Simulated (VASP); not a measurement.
# MoPt (Pmma) in VASP: a series of runs

Runs on MoPt. Level: PBEsol. Tasks: single point.

Program: VASP 6.6.1. These are calculated values, not measurements. Logs are shortened: lines on timing, memory, paths and dates and some standing lists are left out, and cuts for length are marked.

## Step 1: The cell of the first run

The structure is orthorhombic, space group Pmma (No. 51). The conventional cell has a = 4.506 Å, b = 2.752 Å, c = 4.991 Å, α = 90.00°, β = 90.00°, γ = 90.00°. Within 3.6 Å of Pt (site symmetry mm2) lie 4 Pt at 2.75 to 2.78 Å and 8 Mo at 2.78 to 2.85 Å. Mo (site symmetry mm2) has 4 Mo at 2.75 to 2.77 Å and 8 Pt at 2.78 to 2.85 Å within 3.6 Å.

## Step 2: Single point, PBEsol (15.47 Å³/atom)

INCAR

```
PREC = Accurate
ENCUT = 520
EDIFF = 1E-6
ISMEAR = -1
SIGMA = 0.05
LREAL = F
LASPH = T
NELM = 100
ALGO = Fast
ISIF = 2
LWAVE = F
LCHARG = T
GGA = PS
LELF = T
LVHAR = T
NBANDS = 32
```

KPOINTS

```
regular mesh
0
Gamma
  6 10 6
```

POSCAR

```
MoPt
1.0
    4.5062622505      0.0000000000      0.0000000000
    0.0000000000      2.7518397128      0.0000000000
    0.0000000000      0.0000000000      4.9912405596
Pt Mo
2 2
Direct
    0.7500000000      0.5000000000      0.3372710500
    0.2500000000      0.5000000000      0.6627289500
    0.7500000000      0.0000000000      0.8382496300
    0.2500000000      0.0000000000      0.1617503700
```

Potentials or basis: VASP PAW PBE potentials, release 64 (Pt, Mo_sv).

On the command line:

```
$ cat potpaw_PBE.64/Pt/POTCAR potpaw_PBE.64/Mo_sv/POTCAR > POTCAR
$ mpirun -np 1 vasp_std > vasp.out
```

OUTCAR:

```text
PREC = Accurate
   ENCUT = 520
   EDIFF = 1E-6
   ISMEAR = -1
   LREAL = F
   LASPH = T
   NELM = 100
   ISIF = 2
   GGA = PS

 ion  position               nearest neighbor table
   1  0.750  0.500  0.337-   2 2.78   2 2.78   4 2.78   4 2.78   4 2.78   4 2.78   3 2.85   3 2.85
                             3 2.85   3 2.85
   2  0.250  0.500  0.663-   1 2.78   1 2.78   3 2.78   3 2.78   3 2.78   3 2.78   4 2.85   4 2.85
                             4 2.85   4 2.85
   3  0.750  0.000  0.838-   4 2.77   4 2.77   2 2.78   2 2.78   2 2.78   2 2.78   1 2.85   1 2.85
                             1 2.85   1 2.85
   4  0.250  0.000  0.162-   3 2.77   3 2.77   1 2.78   1 2.78   1 2.78   1 2.78   2 2.85   2 2.85
                             2 2.85   2 2.85

  LATTYP: Found a simple orthorhombic cell.
 ALAT       =     2.7518397128
 B/A-ratio  =     1.6375453227
 C/A-ratio  =     1.8137831707

  Lattice vectors:

 A1 = (   0.0000000000,  -2.7518397128,   0.0000000000)
 A2 = (   4.5062622505,   0.0000000000,   0.0000000000)
 A3 = (   0.0000000000,   0.0000000000,   4.9912405596)

Analysis of symmetry for initial positions (statically):
=====================================================================
 Subroutine PRICEL returns:
 Original cell was already a primitive cell.

 Routine SETGRP: Setting up the symmetry group for a
 simple orthorhombic supercell.

 Subroutine GETGRP returns: Found  8 space group operations
 (whereof  4 operations were pure point group operations)
 out of a pool of  8 trial point group operations.

The static configuration has the point symmetry C_2h.
 The point group associated with its full space group is D_2h.

Analysis of symmetry for dynamics (positions and initial velocities):
=====================================================================
 Subroutine PRICEL returns:
 Original cell was already a primitive cell.

 Routine SETGRP: Setting up the symmetry group for a
 simple orthorhombic supercell.

 Subroutine GETGRP returns: Found  8 space group operations
 (whereof  4 operations were pure point group operations)
 out of a pool of  8 trial point group operations.

The dynamic configuration has the point symmetry C_2h.
 The point group associated with its full space group is D_2h.

 Subroutine INISYM returns: Found  8 space group operations
 (whereof  4 operations are pure point group operations),
 and found     1 'primitive' translations

----------------------------------------------------------------------------------------

                                     Primitive cell

  volume of cell :      61.8939

  direct lattice vectors                    reciprocal lattice vectors
     4.506262250  0.000000000  0.000000000     0.221913405  0.000000000  0.000000000
     0.000000000  2.751839713  0.000000000     0.000000000  0.363393258  0.000000000
     0.000000000  0.000000000  4.991240560     0.000000000  0.000000000  0.200350993

  length of vectors
     4.506262250  2.751839713  4.991240560     0.221913405  0.363393258  0.200350993

  position of ions in fractional coordinates (direct lattice)
     0.750000000  0.500000000  0.337271050
     0.250000000  0.500000000  0.662728950
     0.750000000  0.000000000  0.838249630
     0.250000000  0.000000000  0.161750370

  ion indices of the primitive-cell ions
   primitive index   ion index
                 1           1
                 2           2
                 3           3
                 4           4

----------------------------------------------------------------------------------------

 KPOINTS: regular mesh

Automatic generation of k-mesh.
 Grid dimensions read from file:
 generate k-points for:    6   10    6

 Generating k-lattice:

  Cartesian coordinates                     Fractional coordinates (reciprocal lattice)
     0.036985568  0.000000000  0.000000000     0.166666667  0.000000000  0.000000000
     0.000000000  0.036339326  0.000000000     0.000000000  0.100000000  0.000000000
     0.000000000  0.000000000  0.033391832     0.000000000  0.000000000  0.166666667

  Length of vectors
     0.036985568  0.036339326  0.033391832

  Shift w.r.t. Gamma in fractional coordinates (k-lattice)
     0.000000000  0.000000000  0.000000000

 Subroutine IBZKPT returns following result:
 ===========================================

 Found     96 irreducible k-points:

 Following reciprocal coordinates:
            Coordinates               Weight
  0.000000  0.000000  0.000000      1.000000
  0.166667  0.000000  0.000000      2.000000
  0.333333  0.000000  0.000000      2.000000
  0.500000  0.000000  0.000000      1.000000
  0.000000  0.100000  0.000000      2.000000
  0.166667  0.100000  0.000000      4.000000
[... 16 lines left out ...]
  0.333333  0.500000  0.000000      2.000000
  0.500000  0.500000  0.000000      1.000000
 [... further k-points ...]
   k-points           NKPTS =     96   k-points in BZ     NKDIM =     96   number of bands    NBANDS=     32
   number of dos      NEDOS =    301   number of ions     NIONS =      4
   total plane-waves  NPLWV =  28800
   dimension x,y,z NGX =    36 NGY =   20 NGZ =   40
   dimension x,y,z NGXF=    72 NGYF=   40 NGZF=   80
   ions per type =               2   2
   NGX,Y,Z   is equivalent  to a cutoff of  13.28, 12.08, 13.32 a.u.
   NGXF,Y,Z  is equivalent  to a cutoff of  26.56, 24.17, 26.65 a.u.
 SYSTEM =  unknown system
   PREC   = accura    normal or accurate (medium, high low for compatibility)
   ISTART =      0    job   : 0-new  1-cont  2-samecut
   ICHARG =      2    charge: 1-file 2-atom 10-const
   ISPIN  =      1    spin polarized calculation?
   LNONCOLLINEAR =      F non collinear calculations
   LSORBIT =      F    spin-orbit coupling
   LASPH  =      T    aspherical Exc in radial PAW
   ENCUT  =  520.0 eV  38.22 Ry    6.18 a.u.   8.38  5.12  9.28*2*pi/ulx,y,z
   NELM   =    100;   NELMIN=  2; NELMDL= -5     # of ELM steps
   EDIFF  = 0.1E-05   stopping-criterion for ELM
   LREAL  =      F    real-space projection
   EDIFFG = 0.1E-04   stopping-criterion for IOM
   NSW    =      0    number of steps for IOM
   IBRION =     -1    ionic relax: 0-MD 1-quasi-New 2-CG
   NFREE  =      0    steps in history (QN), initial steepest desc. (CG)
   ISIF   =      2    stress and relaxation
   ISYM   =      2    0-nonsym 1-usesym 2-fastsym
   POTIM  = 0.5000    time-step for ionic-motion
   TEBEG  =    0.0;   TEEND  =   0.0 temperature during run
   PSTRESS=    0.0 pullay stress
   NELECT =      48.0000    total number of electrons
   NUPDOWN=      -1.0000    fix difference up-down
   EMIN   =  10.00;   EMAX   =-10.00  energy-range for DOS
   EFERMI =   0.00;   METHOD = LEGACY
   ISMEAR =    -1;   SIGMA  =   0.05  broadening in eV -4-tet -1-fermi 0-gaus
   EFERMI_NEDOS =   21; number of points for ismear=-14 and -15
   IALGO  =     68    algorithm
   IMIX   =      4    mixing-type and parameters
     AMIX     =   0.40;   BMIX     =  1.00
     AMIX_MAG =   1.60;   BMIX_MAG =  1.00
  volume/ion in A,a.u.               =      15.47       104.42
  Fermi-wavevector in a.u.,A,eV,Ry     =   1.504086  2.842310 30.780098  2.262273
  Thomas-Fermi vector in A             =   2.615111
   LORBIT       =      0    0 simple, 1 ext, 2 COOP (PROOUT), +10 PAW based schemes
   GGA     = PS    functional components
   LHFCALC =     F    Hartree Fock is set to
   AEXX    =    0.0000 exact exchange contribution
   IVDW    =     0    specifies the selected vdW correction
   LEPSILON=     F    determine dielectric tensor
   LRPA    =     F    only Hartree local field effects (RPA)
 non-spin polarized calculation
 RMM-DIIS sequential band-by-band and
  energy-cutoff  :      520.00
  volume of cell :       61.89
 maximum number of plane-waves:      1696
 NGX is ok and might be reduce to    36
   NGX = 17   NGY = 11   NGZ = 19

 number of electron      48.0000005 magnetization

 Free energy of the ion-electron system (eV)
  ---------------------------------------------------
  ext. energy  EPLUGINS =         0.00000000
  ---------------------------------------------------
  free energy    TOTEN  =       -38.84741172 eV

  energy without entropy =      -38.81968828  energy(sigma->0) =      -38.83355000

 E-fermi :  11.9131     XC(G=0): -13.5399

 val. band max:       11.9113392583   @ k =   0.1667   0.5000   0.1667
 cond. band min:      11.9267763235   @ k =   0.1667   0.3000   0.1667
 fundamental gap:      0.0154370651
 Fermi energy:        11.9130573237

 k-point     1 :       0.0000    0.0000    0.0000
  band No.  band energies     occupation
      1     -49.2659      2.00000
      2     -49.1698      2.00000
      3     -23.5596      2.00000
      4     -23.4732      2.00000
      5     -23.2459      2.00000
      6     -23.0373      2.00000
[... 24 lines left out ...]
     31      15.7335      0.00000
     32      16.6839      0.00000

 k-point     2 :       0.1667    0.0000    0.0000
  band No.  band energies     occupation
      1     -49.2594      2.00000
      2     -49.1761      2.00000
      3     -23.5664      2.00000
      4     -23.4846      2.00000
      5     -23.2208      2.00000
      6     -23.0475      2.00000
[... 24 lines left out ...]
     31      15.3058      0.00000
     32      16.4322      0.00000

 k-point     3 :       0.3333    0.0000    0.0000
  band No.  band energies     occupation
      1     -49.2416      2.00000
      2     -49.1935      2.00000
      3     -23.5689      2.00000
      4     -23.5149      2.00000
      5     -23.1673      2.00000
      6     -23.0745      2.00000
[... 24 lines left out ...]
     31      14.4894      0.00000
     32      15.6859      0.00000

 k-point     4 :       0.5000    0.0000    0.0000
  band No.  band energies     occupation
      1     -49.2174      2.00000
      2     -49.2174      2.00000
      3     -23.5495      2.00000
      4     -23.5495      2.00000
      5     -23.1149      2.00000
      6     -23.1149      2.00000
[... 654 lines left out ...]
     31      18.0739      0.00000
     32      18.9433      0.00000

 k-point    23 :       0.3333    0.5000    0.0000
  band No.  band energies     occupation
      1     -49.1383      2.00000
      2     -49.0921      2.00000
      3     -23.7577      2.00000
      4     -23.6997      2.00000
      5     -23.4558      2.00000
      6     -23.4140      2.00000
[... 24 lines left out ...]
     31      17.5614      0.00000
     32      17.5735      0.00000

 k-point    24 :       0.5000    0.5000    0.0000
  band No.  band energies     occupation
      1     -49.1153      2.00000
      2     -49.1153      2.00000
      3     -23.7277      2.00000
      4     -23.7277      2.00000
      5     -23.4419      2.00000
      6     -23.4419      2.00000
[... 24 lines left out ...]
     31      17.4623      0.00000
     32      17.4623      0.00000

 [... further k-points ...]

------------------------ aborting loop because EDIFF is reached ----------------------------------------

  FORCE on cell =-STRESS in cart. coord.  units (eV):
  Direction    XX          YY          ZZ          XY          YZ          ZX
  --------------------------------------------------------------------------------------
  -------------------------------------------------------------------------------------
  Total       -4.1438499     -4.2459306     -4.2539331      0.0000000      0.0000000      0.0000000
  in kB     -107.2670902   -109.9095350   -110.1166873      0.0000000      0.0000000      0.0000000
  external PRESSURE =    -109.0977708 kB  Pullay stress =       0.0000000 kB

 VOLUME and BASIS-vectors are now :
 -----------------------------------------------------------------------------
  energy-cutoff  :      520.00
  volume of cell :       61.89
      direct lattice vectors                 reciprocal lattice vectors
     4.506262250  0.000000000  0.000000000     0.221913405  0.000000000  0.000000000
     0.000000000  2.751839713  0.000000000     0.000000000  0.363393258  0.000000000
     0.000000000  0.000000000  4.991240560     0.000000000  0.000000000  0.200350993

 POSITION                                       TOTAL-FORCE (eV/Angst)
 -----------------------------------------------------------------------------------
      3.37970      1.37592      1.68340         0.000000     -0.000000     -0.116300
      1.12657      1.37592      3.30784         0.000000      0.000000      0.116300
      3.37970      0.00000      4.18391         0.000000     -0.000000     -0.163795
      1.12657      0.00000      0.80734        -0.000000     -0.000000      0.163795
 -----------------------------------------------------------------------------------
    total drift:                                0.000000     -0.000000     -0.000000

  FREE ENERGIE OF THE ION-ELECTRON SYSTEM (eV)
  ---------------------------------------------------
  free  energy   TOTEN  =       -38.8474117160 eV

  energy  without entropy=      -38.8196882784  energy(sigma->0) =      -38.83355000
```

Wall time 4 min (1 thread of Intel Xeon 8259CL, shared host); peak memory 0.29 GiB.

Results:

```yaml
Free_energy: -38.8474 eV
Pressure: -10.9 GPa
Largest_force: 0.164 eV/Å
Band_gap_on_the_k_mesh: zero (bands 24 and 25 overlap by 2.38 eV)
```

Forces in eV/Å, atoms in the order of the input:
```
Pt   0.000  0.000 -0.116
Pt   0.000  0.000  0.116
Mo   0.000  0.000 -0.164
Mo   0.000  0.000  0.164
```

Stress tensor (GPa, compression positive):
```
-10.73   0.00   0.00
  0.00 -10.99   0.00
  0.00   0.00 -11.01
```

Caveat: the cell stands under tension; the PAW data sets were made with another functional, which shifts forces and pressure a little; spin-orbit coupling is left out, which moves the levels of the heavy elements.

## Step 3: Single point, PBEsol (15.78 Å³/atom)

This run uses another cell than the first one, of 15.78 Å³/atom.

INCAR

```
PREC = Accurate
ENCUT = 520
EDIFF = 1E-6
ISMEAR = -1
SIGMA = 0.05
LREAL = False
LASPH = True
NELM = 100
ALGO = Fast
ISIF = 2
LWAVE = False
LCHARG = False
GGA = PS
NBANDS = 32
```

KPOINTS

```
Automatic mesh
0
Gamma
  6 10 6
```

POSCAR

```
MoPt
1.0
    4.5355245136      0.0000000000      0.0000000000
    0.0000000000      2.7697093025      0.0000000000
    0.0000000000      0.0000000000      5.0236521208
Pt Mo
2 2
Direct
    0.7500000000      0.5000000000      0.3372710500
    0.2500000000      0.5000000000      0.6627289500
    0.7500000000      0.0000000000      0.8382496300
    0.2500000000      0.0000000000      0.1617503700
```

Potentials or basis: VASP PAW PBE potentials, release 64 (Pt, Mo_sv).

On the command line:

```
$ cat potpaw_PBE.64/Pt/POTCAR potpaw_PBE.64/Mo_sv/POTCAR > POTCAR
$ mpirun -np 1 vasp_std > vasp.out
```

It took 5.3 min on 1 thread of Intel Xeon 8259CL, shared host; peak memory 0.3 GiB.

It converged, with:

```
Free energy            : -38.7476 eV
Pressure               : -15.6 GPa
Largest force          : 0.154 eV/Å
Band gap on the k mesh : zero (bands 24 and 25 overlap by 2.32 eV)
```

Forces in eV/Å, atoms in the order of the input:
```
Pt   0.000  0.000 -0.128
Pt   0.000  0.000  0.128
Mo   0.000  0.000 -0.154
Mo   0.000  0.000  0.154
```

Levels at points of the mesh, in eV from the Fermi level:
```tsv
k point	band 20	band 21	band 22	band 23	band 24	band 25	band 26	band 27	band 28	band 29
(0.00, 0.00, 0.00)	-2.20	-2.14	-1.72	-1.67	-1.32	0.30	1.51	1.65	1.88	2.42
(0.50, 0.00, 0.00)	-2.39	-2.06	-2.06	-0.24	-0.24	0.44	0.44	1.44	1.44	2.36
(0.00, 0.50, 0.00)	-2.17	-1.65	-1.36	-1.05	-0.11	0.88	1.40	1.63	2.50	3.29
(0.50, 0.50, 0.00)	-2.29	-2.12	-2.12	-0.46	-0.46	0.39	0.39	2.54	2.54	3.80
(0.00, 0.00, 0.50)	-2.43	-2.39	-2.13	-1.85	-1.82	-1.43	0.38	1.02	1.36	1.65
(0.50, 0.00, 0.50)	-2.80	-2.19	-2.19	-2.03	-2.03	0.40	0.40	0.84	0.84	2.14
(0.00, 0.50, 0.50)	-1.44	-1.15	-0.84	0.36	0.52	0.60	2.27	2.39	2.85	2.95
(0.50, 0.50, 0.50)	-0.63	-0.44	-0.44	0.55	0.55	0.59	0.59	2.19	2.19	2.91
```

Caveat: the cell stands under tension; the PAW data sets were made with another functional, which shifts forces and pressure a little; spin-orbit coupling is left out, which moves the levels of the heavy elements.

## Step 4: Single point, PBEsol (16.08 Å³/atom)

This run uses another cell than the first one, of 16.08 Å³/atom.

INCAR

```
  PREC = Accurate
  ENCUT = 520
  EDIFF = 1E-6
  ISMEAR = -1
  SIGMA = 0.05
  LREAL = F
  LASPH = T
  NELM = 60
  ALGO = Fast
  ISIF = 2
  LWAVE = F
  LCHARG = F
  GGA = PS
  NBANDS = 32
```

KPOINTS is that of step 3.

POSCAR

```
MoPt
1.0
    4.5644139837      0.0000000000      0.0000000000
    0.0000000000      2.7873512387      0.0000000000
    0.0000000000      0.0000000000      5.0556507677
Pt Mo
2 2
Direct
    0.7500000000      0.5000000000      0.3372710500
    0.2500000000      0.5000000000      0.6627289500
    0.7500000000      0.0000000000      0.8382496300
    0.2500000000      0.0000000000      0.1617503700
```

On the command line:

```
$ cat potpaw_PBE.64/Pt/POTCAR potpaw_PBE.64/Mo_sv/POTCAR > POTCAR
$ mpirun -np 1 vasp_std > vasp.out
```

Run time: 5.6 min. Hardware: 1 thread of Intel Xeon 8259CL, shared host; peak memory 0.3 GiB.

The run converged. Its results:

* Free energy: -38.6146 eV
* Pressure: -19.7 GPa
* Largest force: 0.144 eV/Å
* Band gap on the k mesh: zero (bands 24 and 25 overlap by 2.27 eV)

Forces on the atoms (eV/Å):
```
Pt   0.000  0.000 -0.139
Pt   0.000  0.000  0.139
Mo   0.000  0.000 -0.144
Mo   0.000  0.000  0.144
```

Stress tensor (GPa, compression positive):
```
-19.82   0.00   0.00
  0.00 -19.67   0.00
  0.00   0.00 -19.50
```

Levels at points of the mesh, in eV from the Fermi level:
| k point | band 20 | band 21 | band 22 | band 23 | band 24 | band 25 | band 26 | band 27 | band 28 | band 29 |
| --- | --- | --- | --- | --- | --- | --- | --- | --- | --- | --- |
| (0.00, 0.00, 0.00) | -2.14 | -2.08 | -1.67 | -1.62 | -1.28 | 0.31 | 1.48 | 1.61 | 1.83 | 2.35 |
| (0.50, 0.00, 0.00) | -2.33 | -2.01 | -2.01 | -0.23 | -0.23 | 0.44 | 0.44 | 1.40 | 1.40 | 2.30 |
| (0.00, 0.50, 0.00) | -2.11 | -1.59 | -1.32 | -1.02 | -0.11 | 0.86 | 1.37 | 1.57 | 2.44 | 3.21 |
| (0.50, 0.50, 0.00) | -2.22 | -2.05 | -2.05 | -0.44 | -0.44 | 0.37 | 0.37 | 2.48 | 2.48 | 3.70 |
| (0.00, 0.00, 0.50) | -2.36 | -2.32 | -2.09 | -1.80 | -1.76 | -1.38 | 0.38 | 1.00 | 1.33 | 1.61 |
| (0.50, 0.00, 0.50) | -2.73 | -2.13 | -2.13 | -1.99 | -1.99 | 0.39 | 0.39 | 0.83 | 0.83 | 2.09 |
| (0.00, 0.50, 0.50) | -1.39 | -1.11 | -0.82 | 0.34 | 0.49 | 0.58 | 2.21 | 2.32 | 2.77 | 2.87 |
| (0.50, 0.50, 0.50) | -0.61 | -0.42 | -0.42 | 0.53 | 0.53 | 0.60 | 0.60 | 2.13 | 2.13 | 2.85 |

Caveat: the cell stands under tension; the PAW data sets were made with another functional, which shifts forces and pressure a little; spin-orbit coupling is left out, which moves the levels of the heavy elements.

## Step 5: Summary

| cell | gap on the mesh (eV) | pressure (GPa) | largest force (eV/Å) |
| --- | --- | --- | --- |
| a = 4.506, b = 2.752, c = 4.991 Å, 4 atoms | none | -10.9 | 0.16 |
| a = 4.536, b = 2.770, c = 5.024 Å, 4 atoms | none | -15.6 | 0.15 |
| a = 4.564, b = 2.787, c = 5.056 Å, 4 atoms | none | -19.7 | 0.14 |

Alike in all rows: task single point; level PBEsol; potentials or basis VASP PAW PBE potentials, release 64 (Pt, Mo_sv); no spin polarisation; k mesh 6 × 10 × 6; cutoff (eV) 520; smearing fermi-dirac 0.05 eV.

Caveats: the cell stands under tension; the PAW data sets were made with another functional, which shifts forces and pressure a little; spin-orbit coupling is left out, which moves the levels of the heavy elements.

Total energies depend on the potentials used, so only differences within one code and one set of settings carry meaning.

The gap in the log of VASP goes by the Fermi energy; the results here count the filled bands.